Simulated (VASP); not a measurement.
# MoPt (Pmma) in VASP: further runs, part 3 of 3

VASP 6.6.1. The steps go on from the part before.

### Step 6. Single point, PBEsol

This run uses another cell than the first one, of 16.38 Å³/atom.

File INCAR:

```
SYSTEM = MoPt
PREC = Accurate
ENCUT = 520
EDIFF = 1E-6
ISMEAR = -1
SIGMA = 0.1
LREAL = .False.
LASPH = .True.
NELM = 80
ALGO = Normal
ISIF = 2
LWAVE = .False.
LCHARG = .False.
GGA = PS
NBANDS = 32
```

File KPOINTS:

```
Automatic mesh
0
Gamma
  5 8 5
  0 0 0
```

File POSCAR:

```
MoPt
1.0
    4.5929372536      0.0000000000      0.0000000000
    0.0000000000      2.8047675268      0.0000000000
    0.0000000000      0.0000000000      5.0872468404
Mo Pt
2 2
Direct
    0.2500000000      0.0000000000      0.1617500000
    0.7500000000      0.0000000000      0.8382500000
    0.2500000000      0.5000000000      0.6627300000
    0.7500000000      0.5000000000      0.3372700000
```

Potentials or basis: VASP PAW PBE potentials, release 64 (Mo_sv, Pt).

Run with:

```sh
$ cat potpaw_PBE.64/Mo_sv/POTCAR potpaw_PBE.64/Pt/POTCAR > POTCAR
$ mpirun -np 1 vasp_std > vasp.out
```

OUTCAR:

```text
SYSTEM = MoPt
   PREC = Accurate
   ENCUT = 520
   EDIFF = 1E-6
   ISMEAR = -1
   LREAL = .False.
   LASPH = .True.
   NELM = 80
   ISIF = 2
   GGA = PS

 ion  position               nearest neighbor table
   1  0.250  0.000  0.162-   2 2.83   2 2.83   4 2.84   4 2.84   4 2.84   4 2.84   3 2.90   3 2.90
                             3 2.91   3 2.91
   2  0.750  0.000  0.838-   1 2.83   1 2.83   3 2.84   3 2.84   3 2.84   3 2.84   4 2.90   4 2.90
                             4 2.91   4 2.91
   3  0.250  0.500  0.663-   4 2.83   4 2.83   2 2.84   2 2.84   2 2.84   2 2.84   1 2.90   1 2.90
                             1 2.91   1 2.91
   4  0.750  0.500  0.337-   3 2.83   3 2.83   1 2.84   1 2.84   1 2.84   1 2.84   2 2.90   2 2.90
                             2 2.91   2 2.91

  LATTYP: Found a simple orthorhombic cell.
 ALAT       =     2.8047675268
 B/A-ratio  =     1.6375465024
 C/A-ratio  =     1.8137855604

  Lattice vectors:

 A1 = (   0.0000000000,  -2.8047675268,   0.0000000000)
 A2 = (   4.5929372536,   0.0000000000,   0.0000000000)
 A3 = (   0.0000000000,   0.0000000000,   5.0872468404)

Analysis of symmetry for initial positions (statically):
=====================================================================
 Subroutine PRICEL returns:
 Original cell was already a primitive cell.

 Routine SETGRP: Setting up the symmetry group for a
 simple orthorhombic supercell.

 Subroutine GETGRP returns: Found  8 space group operations
 (whereof  4 operations were pure point group operations)
 out of a pool of  8 trial point group operations.

The static configuration has the point symmetry C_2h.
 The point group associated with its full space group is D_2h.

Analysis of symmetry for dynamics (positions and initial velocities):
=====================================================================
 Subroutine PRICEL returns:
 Original cell was already a primitive cell.

 Routine SETGRP: Setting up the symmetry group for a
 simple orthorhombic supercell.

 Subroutine GETGRP returns: Found  8 space group operations
 (whereof  4 operations were pure point group operations)
[... 122 lines left out ...]
   ISMEAR =    -1;   SIGMA  =   0.10  broadening in eV -4-tet -1-fermi 0-gaus
   EFERMI_NEDOS =   21; number of points for ismear=-14 and -15
   IALGO  =     38    algorithm
   IMIX   =      4    mixing-type and parameters
     AMIX     =   0.40;   BMIX     =  1.00
     AMIX_MAG =   1.60;   BMIX_MAG =  1.00
  volume/ion in A,a.u.               =      16.38       110.56
  Fermi-wavevector in a.u.,A,eV,Ry     =   1.475701  2.788671 29.629337  2.177695
  Thomas-Fermi vector in A             =   2.590318
   LORBIT       =      0    0 simple, 1 ext, 2 COOP (PROOUT), +10 PAW based schemes
   GGA     = PS    functional components
   LHFCALC =     F    Hartree Fock is set to
   AEXX    =    0.0000 exact exchange contribution
   IVDW    =     0    specifies the selected vdW correction
   LEPSILON=     F    determine dielectric tensor
   LRPA    =     F    only Hartree local field effects (RPA)
 non-spin polarized calculation
  energy-cutoff  :      520.00
  volume of cell :       65.53
 maximum number of plane-waves:      1786
 NGX is ok and might be reduce to    36
   NGX = 17   NGY = 11   NGZ = 19

 number of electron      47.9999998 magnetization

 Free energy of the ion-electron system (eV)
  ---------------------------------------------------
  ext. energy  EPLUGINS =         0.00000000
  ---------------------------------------------------
  free energy    TOTEN  =       -38.48443395 eV

  energy without entropy =      -38.37732762  energy(sigma->0) =      -38.43088079

 E-fermi :  10.9165     XC(G=0): -13.2105

 val. band max:       10.8905776679   @ k =   0.4000   0.1250   0.2000
 cond. band min:      10.9169379199   @ k =   0.2000   0.2500   0.0000
 fundamental gap:      0.0263602521
 Fermi energy:        10.9165060717

 k-point     1 :       0.0000    0.0000    0.0000
  band No.  band energies     occupation
      1     -50.2653      2.00000
      2     -50.1893      2.00000
      3     -24.4902      2.00000
      4     -24.4420      2.00000
      5     -24.2527      2.00000
      6     -24.0557      2.00000
[... 829 lines left out ...]
     31      14.9980      0.00000
     32      16.1300      0.00000

 [... further k-points ...]
[... 5 lines left out ...]
  --------------------------------------------------------------------------------------
  -------------------------------------------------------------------------------------
  Total       -9.6417765     -9.1845587     -9.5244361      0.0000000      0.0000000     -0.0000000
  in kB     -235.7205516   -224.5425678   -232.8518320      0.0000000      0.0000000     -0.0000000
  external PRESSURE =    -231.0383171 kB  Pullay stress =       0.0000000 kB

 VOLUME and BASIS-vectors are now :
 -----------------------------------------------------------------------------
  energy-cutoff  :      520.00
  volume of cell :       65.53
      direct lattice vectors                 reciprocal lattice vectors
     4.592937254  0.000000000  0.000000000     0.217725596  0.000000000  0.000000000
     0.000000000  2.804767527  0.000000000     0.000000000  0.356535788  0.000000000
     0.000000000  0.000000000  5.087246840     0.000000000  0.000000000  0.196569978

 POSITION                                       TOTAL-FORCE (eV/Angst)
 -----------------------------------------------------------------------------------
      1.14823      0.00000      0.82286        -0.000000     -0.000000      0.036371
      3.44470      0.00000      4.26438         0.000000     -0.000000     -0.036371
      1.14823      1.40238      3.37147         0.000000      0.000000      0.171931
      3.44470      1.40238      1.71578         0.000000     -0.000000     -0.171931
 -----------------------------------------------------------------------------------
    total drift:                                0.000000     -0.000000      0.000000

  FREE ENERGIE OF THE ION-ELECTRON SYSTEM (eV)
  ---------------------------------------------------
  free  energy   TOTEN  =       -38.4844339535 eV

  energy  without entropy=      -38.3773276171  energy(sigma->0) =      -38.43088079
```

Run time: 2.2 min. Hardware: 1 thread of Intel Xeon 8259CL, shared host; peak memory 0.23 GiB.

Results:

- Free energy: -38.4844 eV
- Pressure: -23.1 GPa
- Largest force: 0.172 eV/Å
- Band gap on the k mesh: zero (bands 24 and 25 overlap by 1.81 eV)

Forces on the atoms (eV/Å):
```
Mo   0.000  0.000  0.036
Mo   0.000  0.000 -0.036
Pt   0.000  0.000  0.172
Pt   0.000  0.000 -0.172
```

Caveat: the cell stands under tension; the PAW data sets were made with another functional, which shifts forces and pressure a little; spin-orbit coupling is left out, which moves the levels of the heavy elements.

### Step 7. The runs side by side

| cell | gap on the mesh (eV) | pressure (GPa) | largest force (eV/Å) |
| --- | --- | --- | --- |
| a = 4.436, b = 2.709, c = 4.914 Å, 4 atoms | none | 2.5 | 0.12 |
| a = 4.477, b = 2.734, c = 4.958 Å, 4 atoms | none | -5.5 | 0.13 |
| a = 4.516, b = 2.758, c = 5.002 Å, 4 atoms | none | -12.3 | 0.15 |
| a = 4.555, b = 2.781, c = 5.045 Å, 4 atoms | none | -18.2 | 0.16 |
| a = 4.593, b = 2.805, c = 5.087 Å, 4 atoms | none | -23.1 | 0.17 |

Alike in all rows: task single point; level PBEsol; potentials or basis VASP PAW PBE potentials, release 64 (Mo_sv, Pt); no spin polarisation; k mesh 5 × 8 × 5; cutoff (eV) 520; smearing fermi-dirac 0.1 eV.

Caveats: the PAW data sets were made with another functional, which shifts forces and pressure a little; spin-orbit coupling is left out, which moves the levels of the heavy elements; the cell stands under tension (at least some runs).

Absolute energies hang on the potentials; compare differences alone.
